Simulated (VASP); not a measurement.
**What goes wrong when SrNbO3 is relaxed with a bad input**

Some relaxations of SrNbO3 get a fault in the input on purpose. Which of them show, and how? The starting structure is a computed structure from the Materials Project. The first relaxation on each setting starts from this cell expanded by 3 % in volume.

Program: VASP 6.6.1. Level of theory: Kohn-Sham DFT with plane waves and PAW; PBEsol. Results are calculated unless marked as measured.

## (1) Starting point

It takes space group Pm-3m (No. 221, cubic). Conventional cell: a = 4.070 Å, b = 4.070 Å, c = 4.070 Å, α = 90.00°, β = 90.00°, γ = 90.00°. Nearest to Nb lie 6 O at 2.03 Å. Nearest to Sr lie 12 O at 2.88 Å. Nearest to O lie 2 Nb at 2.03 Å and 4 Sr at 2.88 Å. Farther neighbours and most contacts between anions are not listed.

Coordinates:

```cif
data_structure
_symmetry_space_group_name_H-M 'P 1'
_symmetry_Int_Tables_number 1
_cell_length_a 4.0697
_cell_length_b 4.0697
_cell_length_c 4.0697
_cell_angle_alpha 90.000
_cell_angle_beta 90.000
_cell_angle_gamma 90.000
_cell_volume 67.40
loop_
_atom_site_label
_atom_site_type_symbol
_atom_site_fract_x
_atom_site_fract_y
_atom_site_fract_z
_atom_site_occupancy
Nb1 Nb 0.00000 0.00000 0.00000 1
Sr2 Sr 0.50000 0.50000 0.50000 1
O3 O 0.50000 0.00000 0.00000 1
O4 O 0.00000 0.00000 0.50000 1
O5 O 0.00000 0.50000 0.00000 1
```

## (2) Reference relaxation

This run starts from the cell of an earlier relaxation, which isn't shown; the restart sets up the plane waves anew.

File INCAR:

```
SYSTEM = SrNbO3
PREC = Accurate
ENCUT = 520
EDIFF = 1E-06
NELM = 100
ISMEAR = 1
SIGMA = 0.15
LREAL = .FALSE.
ALGO = Normal
GGA = PS
NBANDS = 26
LASPH = .TRUE.
LORBIT = 11
LWAVE = .FALSE.
LCHARG = .FALSE.
KPAR = 8
IBRION = 2
NSW = 50
ISIF = 3
EDIFFG = -0.006
```

File POSCAR:

```
SrNbO3
1.0
    4.0175978752      0.0000000000      0.0000000000
    0.0000000000      4.0175978752      0.0000000000
    0.0000000000      0.0000000000      4.0175978752
Nb Sr O
1 1 3
Direct
    0.0000000000      0.0000000000      0.0000000000
    0.5000000000      0.5000000000      0.5000000000
    0.5000000000      0.0000000000      0.0000000000
    0.0000000000      0.0000000000      0.5000000000
    0.0000000000      0.5000000000      0.0000000000
```

File KPOINTS:

```
Automatic mesh
0
Gamma
8 8 8
0 0 0
```

Potentials, in the order of the species: Nb_sv, Sr_sv and O (PBE family, release 64).

Launch:

```sh
> mpirun -np 8 vasp_std
```

Output:

```text
[banner, memory and clock lines left out]
running    8 mpi-ranks, on    1 nodes
 distrk:  each k-point on    1 cores,    8 groups
 distr:  one band on    1 cores,    1 groups

 POSCAR found type information on POSCAR NbSrO
 POSCAR found :  3 types and       5 ions
|                                                                             |
|           W    W    AA    RRRRR   N    N  II  N    N   GGGG   !!!           |
|           W    W   A  A   R    R  NN   N  II  NN   N  G    G  !!!           |
|           W    W  A    A  R    R  N N  N  II  N N  N  G       !!!           |
|           W WW W  AAAAAA  RRRRR   N  N N  II  N  N N  G  GGG   !            |
|           WW  WW  A    A  R   R   N   NN  II  N   NN  G    G                |
|           W    W  A    A  R    R  N    N  II  N    N   GGGG   !!!           |
|                                                                             |
|     For optimal performance we recommend to set                             |
|       NCORE = 2 up to number-of-cores-per-socket                            |
|     NCORE specifies how many cores store one orbital (NPAR=cpu/NCORE).      |
|     This setting can greatly improve the performance of VASP for DFT.       |
|     The default, NCORE=1 might be grossly inefficient on modern             |
|     multi-core architectures or massively parallel machines. Do your        |
|     Unfortunately you need to use the default for GW and RPA                |
|     calculations (for HF NCORE is supported but not extensively tested      |
|     yet).                                                                   |
|                                                                             |

|                                                                             |
|               ----> ADVICE to this user running VASP <----                  |
|                                                                             |
|     You enforced a specific xc type in the INCAR file but a different       |
|     [... a line on the potential file left out ...]
|     I HOPE YOU KNOW WHAT YOU ARE DOING!                                     |
|                                                                             |

 LDA part: xc-table for (Slater+PW92), standard interpolation
 POSCAR, INCAR and KPOINTS ok, starting setup
 FFT: planning ... GRIDC
 FFT: planning ... GRID_SOFT
 FFT: planning ... GRID
 WAVECAR not read
 entering main loop
       N       E                     dE             d eps       ncg     rms          rms(c)
DAV:   1     0.358510366603E+03    0.35851E+03   -0.22674E+04  1820   0.157E+03
DAV:   2    -0.225132270074E+02   -0.38102E+03   -0.37390E+03  2256   0.486E+02
DAV:   3    -0.481954869732E+02   -0.25682E+02   -0.25451E+02  2960   0.113E+02
DAV:   4    -0.491943729826E+02   -0.99889E+00   -0.99212E+00  2838   0.182E+01
DAV:   5    -0.492173525089E+02   -0.22980E-01   -0.22613E-01  2676   0.241E+00    0.198E+01
DAV:   6    -0.432202535079E+02    0.59971E+01   -0.35899E+01  2718   0.388E+01    0.126E+01
DAV:   7    -0.430990942445E+02    0.12116E+00   -0.22450E+00  2520   0.104E+01    0.799E+00
DAV:   8    -0.430777824470E+02    0.21312E-01   -0.33545E-01  2624   0.448E+00    0.625E-01
DAV:   9    -0.430755298217E+02    0.22526E-02   -0.50327E-02  3006   0.134E+00    0.427E-01
DAV:  10    -0.430758818013E+02   -0.35198E-03   -0.52369E-03  2852   0.589E-01    0.101E-01
DAV:  11    -0.430759018902E+02   -0.20089E-04   -0.48494E-04  2684   0.209E-01    0.555E-02
DAV:  12    -0.430759192639E+02   -0.17374E-04   -0.15858E-04  2730   0.978E-02    0.158E-02
DAV:  13    -0.430759192021E+02    0.61832E-07   -0.12812E-05  2658   0.297E-02    0.927E-03
DAV:  14    -0.430759186688E+02    0.53334E-06   -0.13626E-06  1800   0.877E-03
   1 F= -.43075919E+02 E0= -.43075301E+02  d E =-.430759E+02
 curvature:   0.00 expect dE= 0.000E+00 dE for cont linesearch  0.000E+00
 trial: gam= 0.00000 g(F)=  0.000E+00 g(S)=  0.260E-04 ort = 0.000E+00 (trialstep = 0.100E+01)
 search vector abs. value=  0.260E-04
 reached required accuracy - stopping structural energy minimisation
```

The job ended after 6.6 s (8 MPI ranks of Intel Xeon 6975P-C (Granite Rapids), shared host; peak memory 1.6 GiB; 48 s of CPU time).

Lines that name or quote the potential files are left out of all logs, and their timing lines are given in words.

OUTCAR, selected parts (step 2):

```text
ion  position               nearest neighbor table
   1  0.000  0.000  0.000-   3 2.01   4 2.01   5 2.01   4 2.01   5 2.01   3 2.01   2 3.48   2 3.48
                             2 3.48   2 3.48   2 3.48   2 3.48   2 3.48   2 3.48
   2  0.500  0.500  0.500-   3 2.84   4 2.84   5 2.84   3 2.84   5 2.84   3 2.84   4 2.84   3 2.84
                             4 2.84   5 2.84   5 2.84   4 2.84   1 3.48   1 3.48   1 3.48   1 3.48
   3  0.500  0.000  0.000-   1 2.01   1 2.01   2 2.84   2 2.84   2 2.84   2 2.84
   4  0.000  0.000  0.500-   1 2.01   1 2.01   2 2.84   2 2.84   2 2.84   2 2.84
   5  0.000  0.500  0.000-   1 2.01   1 2.01   2 2.84   2 2.84   2 2.84   2 2.84

  LATTYP: Found a simple cubic cell.
 ALAT       =     4.0175978752

 Subroutine GETGRP returns: Found 48 space group operations
 (whereof 48 operations were pure point group operations)

The static configuration has the point symmetry O_h .

 Found     35 irreducible k-points:

   k-points           NKPTS =     35   k-points in BZ     NKDIM =     35   number of bands    NBANDS=     26

   dimension x,y,z NGX =    30 NGY =   30 NGZ =   30
   dimension x,y,z NGXF=    60 NGYF=   60 NGZF=   60

   ENCUT  =  520.0 eV  38.22 Ry    6.18 a.u.   7.47  7.47  7.47*2*pi/ulx,y,z

   NELECT =      41.0000    total number of electrons

 k-points in reciprocal lattice and weights: Automatic mesh
   0.00000000  0.00000000  0.00000000       0.002
   0.12500000  0.00000000  0.00000000       0.012
   0.25000000  0.00000000  0.00000000       0.012
   0.37500000  0.00000000  0.00000000       0.012
   0.50000000  0.00000000  0.00000000       0.006
   0.12500000  0.12500000  0.00000000       0.023
   0.25000000  0.12500000  0.00000000       0.047
   0.37500000  0.12500000  0.00000000       0.047
   0.50000000  0.12500000  0.00000000       0.023
[...]
0.50000000  0.50000000  0.37500000       0.012
   0.50000000  0.50000000  0.50000000       0.002

 average (electrostatic) potential at core
       1 -82.3713       2 -34.3484       3 -69.1865       4 -69.1865       5 -69.1865

 E-fermi :   7.9670

 k-point     1 :       0.0000    0.0000    0.0000
  band No.  band energies     occupation
    ...
     19       3.7289      2.00000
     20       3.7289      2.00000
     21       6.5278      2.00000
     22       6.5278      2.00000
     23       6.5278      2.00000
     24       9.4039     -0.00000
     25       9.4039     -0.00000
     26       9.4352     -0.00000

 k-point     2 :       0.1250    0.0000    0.0000
  band No.  band energies     occupation
    ...
     19       3.6633      2.00000
     20       3.6633      2.00000
     21       6.5691      2.00000
     22       6.9626      2.00000
     23       6.9626      2.00000
     24       9.6260     -0.00000
     25       9.6584     -0.00000
     26       9.7899     -0.00000

 k-point     3 :       0.2500    0.0000    0.0000
  band No.  band energies     occupation
    ...
     19       3.5805      2.00000
     20       3.5805      2.00000
     21       6.6740      2.00000
     22       7.9104      1.59113
     23       7.9104      1.59113
     24      10.1901     -0.00000
     25      10.2693     -0.00000
     26      10.6989     -0.00000

  Total        0.0299765      0.0299765      0.0299765     -0.0000000     -0.0000000      0.0000000
  in kB        0.7406132      0.7406132      0.7406132     -0.0000000     -0.0000000      0.0000000
  external PRESSURE =       0.7406132 kB  Pullay stress =       0.0000000 kB

  energy-cutoff  :      520.00
  volume of cell :       64.85
      direct lattice vectors                 reciprocal lattice vectors
     4.017597875  0.000000000  0.000000000     0.248904950  0.000000000  0.000000000
     0.000000000  4.017597875  0.000000000     0.000000000  0.248904950  0.000000000
     0.000000000  0.000000000  4.017597875     0.000000000  0.000000000  0.248904950

 POSITION                                       TOTAL-FORCE (eV/Angst)
 -----------------------------------------------------------------------------------
      0.00000      0.00000      0.00000         0.000000      0.000000      0.000000
      2.00880      2.00880      2.00880         0.000000      0.000000      0.000000
      2.00880      0.00000      0.00000         0.000000      0.000000      0.000000
      0.00000      0.00000      2.00880         0.000000      0.000000      0.000000
      0.00000      2.00880      0.00000         0.000000      0.000000      0.000000
 -----------------------------------------------------------------------------------
    total drift:                                0.000000     -0.000000      0.000000

  FREE ENERGIE OF THE ION-ELECTRON SYSTEM (eV)
  ---------------------------------------------------
  free  energy   TOTEN  =       -43.0759186688 eV

  energy  without entropy=      -43.0740650885  energy(sigma->0) =      -43.07530081

 reached required accuracy - stopping structural energy minimisation

 total charge
# of ion       s       p       d       tot
------------------------------------------
    1        2.190   6.124   2.271  10.586
    2        1.993   5.746   0.191   7.930
    3        1.557   3.478   0.000   5.036
    4        1.557   3.478   0.000   5.036
    5        1.557   3.478   0.000   5.036
--------------------------------------------------
tot          8.855  22.305   2.463  33.623

[... 3 further parts left out ...]
```

CONTCAR:

```
SrNbO3
   1.00000000000000
     4.0175978751999999    0.0000000000000000    0.0000000000000000
     0.0000000000000000    4.0175978751999999    0.0000000000000000
     0.0000000000000000    0.0000000000000000    4.0175978751999999
  Nb              Sr              O
     1     1     3
Direct
     0.0000000000000000    0.0000000000000000    0.0000000000000000
     0.5000000000000000    0.5000000000000000    0.5000000000000000
     0.5000000000000000    0.0000000000000000    0.0000000000000000
     0.0000000000000000    0.0000000000000000    0.5000000000000000
     0.0000000000000000    0.5000000000000000    0.0000000000000000
```

This run has no spin polarisation. Its electron count is odd, so without a moment it is a metal by construction. The PAW data sets were made with PBE, which is usual practice but a small mismatch for other functionals. The run keeps the 48 symmetry operations of its start, so it cannot find a distortion of lower symmetry.

The reference relaxation ends at 12.970 Å³ an atom.

## (3) Relaxation with low precision and a small cutoff

A slip made on purpose: low precision and a small cutoff. Against step 2 the input has PREC = Low and ENCUT = 320 (also changed: NELM).

Changes to INCAR since step 2:

```diff
@@ -1,6 +1,6 @@
 SYSTEM = SrNbO3
-PREC = Accurate
-ENCUT = 520
+PREC = Low
+ENCUT = 320
 EDIFF = 1E-06
-NELM = 100
+NELM = 60
 ISMEAR = 1
```

Changes to POSCAR since step 2:

```diff
@@ -2,5 +2,5 @@
 1.0
-    4.0175978752      0.0000000000      0.0000000000
-    0.0000000000      4.0175978752      0.0000000000
-    0.0000000000      0.0000000000      4.0175978752
+    4.1099863354      0.0000000000      0.0000000000
+    0.0000000000      4.1099863354      0.0000000000
+    0.0000000000      0.0000000000      4.1099863354
 Nb Sr O
```

KPOINTS is that of step 2.

Launch:

```sh
> mpirun -np 8 vasp_std
```

Output:

```text
[banner, memory and clock lines left out]
running    8 mpi-ranks, on    1 nodes
[...]
[... a notice as in an earlier step ...]

 [... a notice as in an earlier step ...]

 LDA part: xc-table for (Slater+PW92), standard interpolation
 POSCAR, INCAR and KPOINTS ok, starting setup
[...]
entering main loop
       N       E                     dE             d eps       ncg     rms          rms(c)
DAV:   1     0.248723867462E+03    0.24872E+03   -0.17589E+04  1836   0.108E+03
DAV:   2    -0.315149342279E+02   -0.28024E+03   -0.27552E+03  2334   0.371E+02
DAV:   3    -0.483286242770E+02   -0.16814E+02   -0.16707E+02  3008   0.840E+01
DAV:   4    -0.489177866597E+02   -0.58916E+00   -0.58564E+00  2872   0.127E+01
DAV:   5    -0.489282283539E+02   -0.10442E-01   -0.92224E-02  2676   0.135E+00BRMIX: very serious problems
 the old and the new charge density differ
 old charge density:    41.00000 new   41.00046
BRMIX: very serious problems
 the old and the new charge density differ
 old charge density:    41.00000 new   41.00046
[...]
DAV:   9    -0.431973983468E+02    0.13373E-02   -0.38501E-02  3190   0.114E+00    0.386E-01
DAV:  10    -0.431977156151E+02   -0.31727E-03   -0.46544E-03  2794   0.523E-01    0.141E-01
DAV:  11    -0.431978003088E+02   -0.84694E-04   -0.61518E-04  2668   0.203E-01    0.713E-02
DAV:  12    -0.431978243852E+02   -0.24076E-04   -0.12909E-04  3190   0.825E-02    0.210E-02
DAV:  13    -0.431978251542E+02   -0.76897E-06   -0.95389E-06  2446   0.228E-02
   1 F= -.43197825E+02 E0= -.43197055E+02  d E =-.431978E+02
[...]
DAV:   1    -0.913118999210E+02   -0.48114E+02   -0.17327E+03  2082   0.379E+02BRMIX: very serious problems
[...]
BRMIX: very serious problems
[...]
BRMIX: very serious problems
[... from here on, the cycles between the ionic steps are left out ...]
   2 F= -.36918254E+02 E0= -.36916412E+02  d E =0.627957E+01
[...]
DAV:   1    -0.655502957326E+02   -0.28632E+02   -0.81526E+02  2130   0.268E+02BRMIX: very serious problems
   3 F= -.44217373E+02 E0= -.44216793E+02  d E =-.101955E+01
   4 F= -.44229637E+02 E0= -.44229066E+02  d E =-.103181E+01
   5 F= -.44230381E+02 E0= -.44229813E+02  d E =-.103256E+01
[...]
reached required accuracy - stopping structural energy minimisation
```

Wall time 8 s (8 MPI ranks); peak memory 1.1 GiB; 60 s of CPU time.

From OUTCAR (step 3):

```text
  Total       -0.0072093     -0.0072093     -0.0072093      0.0000000      0.0000000     -0.0000000
  in kB       -0.1905671     -0.1905671     -0.1905671      0.0000000      0.0000000     -0.0000000
  external PRESSURE =      -0.1905671 kB  Pullay stress =       0.0000000 kB

 POSITION                                       TOTAL-FORCE (eV/Angst)
 -----------------------------------------------------------------------------------
      0.00000      0.00000      0.00000        -0.000000      0.000000      0.000000
      1.96406      1.96406      1.96406         0.000000      0.000000      0.000000
      1.96406      0.00000      0.00000        -0.000000      0.000000      0.000000
      0.00000      0.00000      1.96406        -0.000000      0.000000      0.000000
      0.00000      1.96406     -0.00000        -0.000000      0.000000      0.000000
 -----------------------------------------------------------------------------------
    total drift:                                0.000000      0.000000     -0.000000

  FREE ENERGIE OF THE ION-ELECTRON SYSTEM (eV)
  ---------------------------------------------------
  free  energy   TOTEN  =       -44.2303814815 eV

  energy  without entropy=      -44.2286747088  energy(sigma->0) =      -44.22981256

[... 2 parts as in an earlier step ...]

[... 2 further parts left out ...]
[key lines of the parts left out:]
E-fermi :   8.7846
```

With low precision and a small cutoff the cell ends at 12.122 Å³ an atom, -6.53 % from the reference.

## (4) Relaxation with the cell held fixed (ISIF = 2)

A slip made on purpose: the cell held fixed (ISIF = 2). Against step 2 the input has ISIF = 2 (also changed: NELM).

Changes to INCAR since step 3:

```diff
@@ -1,4 +1,4 @@
 SYSTEM = SrNbO3
-PREC = Low
-ENCUT = 320
+PREC = Accurate
+ENCUT = 520
 EDIFF = 1E-06
@@ -18,3 +18,3 @@
 NSW = 50
-ISIF = 3
+ISIF = 2
 EDIFFG = -0.006
```

POSCAR is that of step 3.

KPOINTS is that of step 3.

Launch:

```sh
> mpirun -np 8 vasp_std
```

Output:

```text
[... set-up lines as in an earlier step ...]
 entering main loop
       N       E                     dE             d eps       ncg     rms          rms(c)
DAV:   1     0.355851415993E+03    0.35585E+03   -0.22646E+04  1820   0.155E+03
DAV:   2    -0.226078539107E+02   -0.37846E+03   -0.37091E+03  2314   0.481E+02
DAV:   3    -0.482134850022E+02   -0.25606E+02   -0.25389E+02  2904   0.112E+02
DAV:   4    -0.492508043122E+02   -0.10373E+01   -0.10143E+01  2942   0.191E+01
[...]
DAV:  12    -0.429148959124E+02   -0.25188E-04   -0.11481E-04  2836   0.836E-02    0.166E-02
DAV:  13    -0.429148974074E+02   -0.14950E-05   -0.10624E-05  2646   0.279E-02    0.135E-02
DAV:  14    -0.429148974549E+02   -0.47469E-07   -0.14922E-06  1806   0.949E-03
   1 F= -.42914897E+02 E0= -.42914180E+02  d E =-.429149E+02
[...]
reached required accuracy - stopping structural energy minimisation
```

Wall time 5 s (8 MPI ranks); peak memory 1.8 GiB.

OUTCAR, selected parts (step 4):

```text
  Total       -4.7803271     -4.7803271     -4.7803271     -0.0000000     -0.0000000      0.0000000
  in kB     -110.3181733   -110.3181733   -110.3181733     -0.0000000     -0.0000000      0.0000000
  external PRESSURE =    -110.3181733 kB  Pullay stress =       0.0000000 kB

 POSITION                                       TOTAL-FORCE (eV/Angst)
 -----------------------------------------------------------------------------------
      0.00000      0.00000      0.00000         0.000000      0.000000      0.000000
      2.05499      2.05499      2.05499         0.000000      0.000000      0.000000
      2.05499      0.00000      0.00000         0.000000      0.000000      0.000000
      0.00000      0.00000      2.05499         0.000000      0.000000      0.000000
      0.00000      2.05499      0.00000         0.000000      0.000000      0.000000
 -----------------------------------------------------------------------------------
    total drift:                                0.000000      0.000000     -0.000000

  FREE ENERGIE OF THE ION-ELECTRON SYSTEM (eV)
  ---------------------------------------------------
  free  energy   TOTEN  =       -42.9148974549 eV

  energy  without entropy=      -42.9127455991  energy(sigma->0) =      -42.91418017

[... 2 parts as in an earlier step ...]

[... 2 further parts left out ...]
[key lines of the parts left out:]
E-fermi :   7.1754
```

With the cell held fixed (ISIF = 2) the cell ends at 13.885 Å³ an atom, +7.06 % from the reference.

(Part 1 of 2 ends here.)

[Lines on the potential files, build, host, timing and source positions are cut from VASP's logs without a mark.]

[Logs are printed without paths, hosts, clocks, repeated set-up lines and the standing remarks that a program may print on its own settings, such as how far it seeks lower states.]

[Hosts, paths, dates, database ids (printed as entryN), source tags and the programs' standing remarks are cut or masked in the printed files.]
